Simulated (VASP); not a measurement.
# Relaxed cell of EuO: a test of cutoff and mesh, part 2 of 2

How far does the relaxed cell of EuO depend on cutoff and k mesh? The starting structure is a measured crystal structure from the Crystallography Open Database. The first relaxation on each setting starts from this cell expanded by 3 % in volume.

VASP 6.6.1.

Results so far: reference 15.26 Å³ an atom; an 8×8×8 mesh 15.27 Å³ an atom.

### Step 5. Relaxation with a cutoff of 680 eV

Level of this step: PBEsol, spin-polarised from a ferromagnetic start (one magnetic atom a cell); plane waves and PAW (Eu, O) (VASP).

Against step 2 the input has ENCUT = 680. This run starts from the cell of an earlier relaxation, which isn't shown; the restart sets up the plane waves anew.

INCAR

```
SYSTEM = EuO
PREC = Accurate
ENCUT = 680
EDIFF = 1E-06
NELM = 150
ISMEAR = 1
SIGMA = 0.15
LREAL = .FALSE.
ALGO = Normal
GGA = PS
NBANDS = 23
ISPIN = 2
MAGMOM = 7 0
LMAXMIX = 6
AMIX = 0.2
BMIX = 1E-04
AMIX_MAG = 0.8
BMIX_MAG = 1E-04
LORBIT = 11
LWAVE = .FALSE.
LCHARG = .FALSE.
KPAR = 4
IBRION = 2
NSW = 50
ISIF = 3
EDIFFG = -0.006
```

POSCAR

```
EuO
1.0
    0.0000000000      2.4803004637      2.4803004637
    2.4803004637      0.0000000000      2.4803004637
    2.4803004637      2.4803004637      0.0000000000
Eu O
1 1
Direct
    0.0000000000      0.0000000000      0.0000000000
    0.5000000000      0.5000000000      0.5000000000
```

KPOINTS

```
Automatic mesh
0
Gamma
16 16 16
0 0 0
```

The projector-augmented-wave data sets are Eu and O (PBE family, release 64).

Run with:

```sh
$ mpirun -np 4 vasp_std
```

Output:

```text
[... set-up lines as in an earlier step ...]
 entering main loop
       N       E                     dE             d eps       ncg     rms          rms(c)
DAV:   1     0.161383558230E+03    0.16138E+03   -0.10367E+04 18871   0.597E+03
DAV:   2    -0.302319031317E+00   -0.16169E+03   -0.13889E+03 18421   0.460E+02
DAV:   3    -0.192486610374E+02   -0.18946E+02   -0.18426E+02 18716   0.122E+02
DAV:   4    -0.216375818308E+02   -0.23889E+01   -0.23523E+01 25238   0.266E+01
[...]
DAV:  15    -0.227894702322E+02    0.89708E-04   -0.17420E-04 18854   0.168E-01    0.255E-01
DAV:  16    -0.227894708541E+02   -0.62191E-06   -0.21300E-05 23387   0.751E-02    0.966E-02
DAV:  17    -0.227894705950E+02    0.25908E-06   -0.48599E-06 17526   0.341E-02
   1 F= -.22789471E+02 E0= -.22793347E+02  d E =-.227895E+02  mag=     6.8887
[...]
reached required accuracy - stopping structural energy minimisation
```

Run time: 51 s. Hardware: 4 MPI ranks of Intel Xeon 6975P-C (Granite Rapids), shared host; peak memory 1.5 GiB.

From OUTCAR (step 5):

```text
  Total        0.0105170      0.0105170      0.0105170      0.0000000      0.0000000     -0.0000000
  in kB        0.5521515      0.5521515      0.5521515      0.0000000      0.0000000     -0.0000000
  external PRESSURE =       0.5521515 kB  Pullay stress =       0.0000000 kB

 POSITION                                       TOTAL-FORCE (eV/Angst)
 -----------------------------------------------------------------------------------
      0.00000      0.00000      0.00000         0.000000     -0.000000     -0.000000
      2.48030      2.48030      2.48030        -0.000000      0.000000      0.000000
 -----------------------------------------------------------------------------------
    total drift:                                0.000000      0.000000      0.000000

  FREE ENERGIE OF THE ION-ELECTRON SYSTEM (eV)
  ---------------------------------------------------
  free  energy   TOTEN  =       -22.7894705950 eV

  energy  without entropy=      -22.8011002020  energy(sigma->0) =      -22.79334713

 magnetization (x)
# of ion       s       p       d       f       tot
--------------------------------------------------
    1       -0.009  -0.089   0.154   6.491   6.547
    2       -0.006  -0.096   0.000   0.000  -0.102
--------------------------------------------------
tot         -0.015  -0.185   0.154   6.491   6.445

[... 2 parts as in an earlier step ...]

[... 2 further parts left out ...]
[key lines of the parts left out:]
E-fermi :   5.1845
```

With a cutoff of 680 eV the cell ends at 15.259 Å³ an atom, -0.03 % from the reference.

### Step 6. Relaxation with a 22×22×22 mesh

Against step 2 the input has a 22×22×22 mesh. This run starts from the cell of an earlier relaxation, which isn't shown; the restart sets up the plane waves anew.

Edit INCAR of step 5 so:

```diff
@@ -2,3 +2,3 @@
 PREC = Accurate
-ENCUT = 680
+ENCUT = 520
 EDIFF = 1E-06
```

POSCAR

```
EuO
1.0
    0.0000000000      2.4816896278      2.4816896278
    2.4816896278      0.0000000000      2.4816896278
    2.4816896278      2.4816896278      0.0000000000
Eu O
1 1
Direct
    0.0000000000      0.0000000000      0.0000000000
    0.5000000000      0.5000000000      0.5000000000
```

KPOINTS

```
Automatic mesh
0
Gamma
22 22 22
0 0 0
```

Run with:

```sh
$ mpirun -np 4 vasp_std
```

Output:

```text
[... set-up lines as in an earlier step ...]
 entering main loop
       N       E                     dE             d eps       ncg     rms          rms(c)
DAV:   1     0.137432262601E+03    0.13743E+03   -0.87706E+03 42753   0.478E+03
DAV:   2    -0.506273882233E+01   -0.14250E+03   -0.12429E+03 41964   0.411E+02
DAV:   3    -0.195108005325E+02   -0.14448E+02   -0.14065E+02 41199   0.103E+02
DAV:   4    -0.216497723810E+02   -0.21390E+01   -0.21069E+01 57654   0.227E+01
[...]
DAV:  15    -0.227838110488E+02    0.10812E-03   -0.20333E-04 41862   0.175E-01    0.286E-01
DAV:  16    -0.227838129520E+02   -0.19032E-05   -0.22733E-05 51471   0.831E-02    0.114E-01
DAV:  17    -0.227838121111E+02    0.84098E-06   -0.61279E-06 43112   0.406E-02
   1 F= -.22783812E+02 E0= -.22787706E+02  d E =-.227838E+02  mag=     6.8956
[...]
reached required accuracy - stopping structural energy minimisation
```

Elapsed: 75 s, on 4 MPI ranks; peak memory 2 GiB; 5 min of CPU time.

Parts of OUTCAR (step 6):

```text
  Total        0.0117965      0.0117965      0.0117965      0.0000000     -0.0000000      0.0000000
  in kB        0.6182909      0.6182909      0.6182909      0.0000000     -0.0000000      0.0000000
  external PRESSURE =       0.6182909 kB  Pullay stress =       0.0000000 kB

 POSITION                                       TOTAL-FORCE (eV/Angst)
 -----------------------------------------------------------------------------------
      0.00000      0.00000      0.00000         0.000000      0.000000      0.000000
      2.48169      2.48169      2.48169        -0.000000     -0.000000     -0.000000
 -----------------------------------------------------------------------------------
    total drift:                                0.000000      0.000000      0.000000

  FREE ENERGIE OF THE ION-ELECTRON SYSTEM (eV)
  ---------------------------------------------------
  free  energy   TOTEN  =       -22.7838121111 eV

  energy  without entropy=      -22.7954945515  energy(sigma->0) =      -22.78770626

 magnetization (x)
# of ion       s       p       d       f       tot
--------------------------------------------------
    1       -0.009  -0.090   0.156   6.494   6.550
    2       -0.006  -0.096   0.000   0.000  -0.102
--------------------------------------------------
tot         -0.015  -0.187   0.156   6.494   6.448

[... 1 part as in an earlier step ...]

[... 3 further parts left out ...]
[key lines of the parts left out:]
E-fermi :   5.1810
```

With a 22×22×22 mesh the cell ends at 15.284 Å³ an atom, +0.13 % from the reference.

### Step 7. Comparison

```csv
run,ended,volume (Å³/atom),change (%),pressure left (GPa),core minutes
reference,converged,15.264,-,-0.05,16.4
a cutoff of 400 eV,"finished, not usable",-,-,-,19.9
an 8×8×8 mesh,converged,15.267,0.02,-0.04,4.72
a cutoff of 680 eV,converged,15.259,-0.03,0.06,13.5
a 22×22×22 mesh,converged,15.284,0.13,0.06,43.3
```

Core minutes are wall time times ranks, summed over the relaxations behind a row (those for a bulk modulus apart), on shared hosts.

### Step 8. Outcome

| Property | Result |
| --- | --- |
| volume of the reference | 15.26 Å³/atom |
| volume against the reference, an 8×8×8 mesh | +0.02 % |
| volume against the reference, a cutoff of 680 eV | -0.03 % |
| volume against the reference, a 22×22×22 mesh | +0.13 % |

The volume moves most with a 22×22×22 mesh: +0.13 % against the reference (520 eV, 16×16×16 mesh). On finer settings it changes by -0.03 % with a cutoff of 680 eV and +0.13 % with a 22×22×22 mesh. The relaxations stop with up to 0.06 GPa left, which at a bulk modulus of 50 GPa, to name a scale, is 0.12 % of the volume. No result to use came from a cutoff of 400 eV. Further runs on this material are not shown.

[Lines on the potential files, build, host, timing and source positions are cut from VASP's logs without a mark.]

[Logs are printed without paths, hosts, clocks, repeated set-up lines and the standing remarks that a program may print on its own settings, such as how far it seeks lower states.]

[Hosts, paths, dates, database ids (printed as entryN), source tags and the programs' standing remarks are cut or masked in the printed files.]
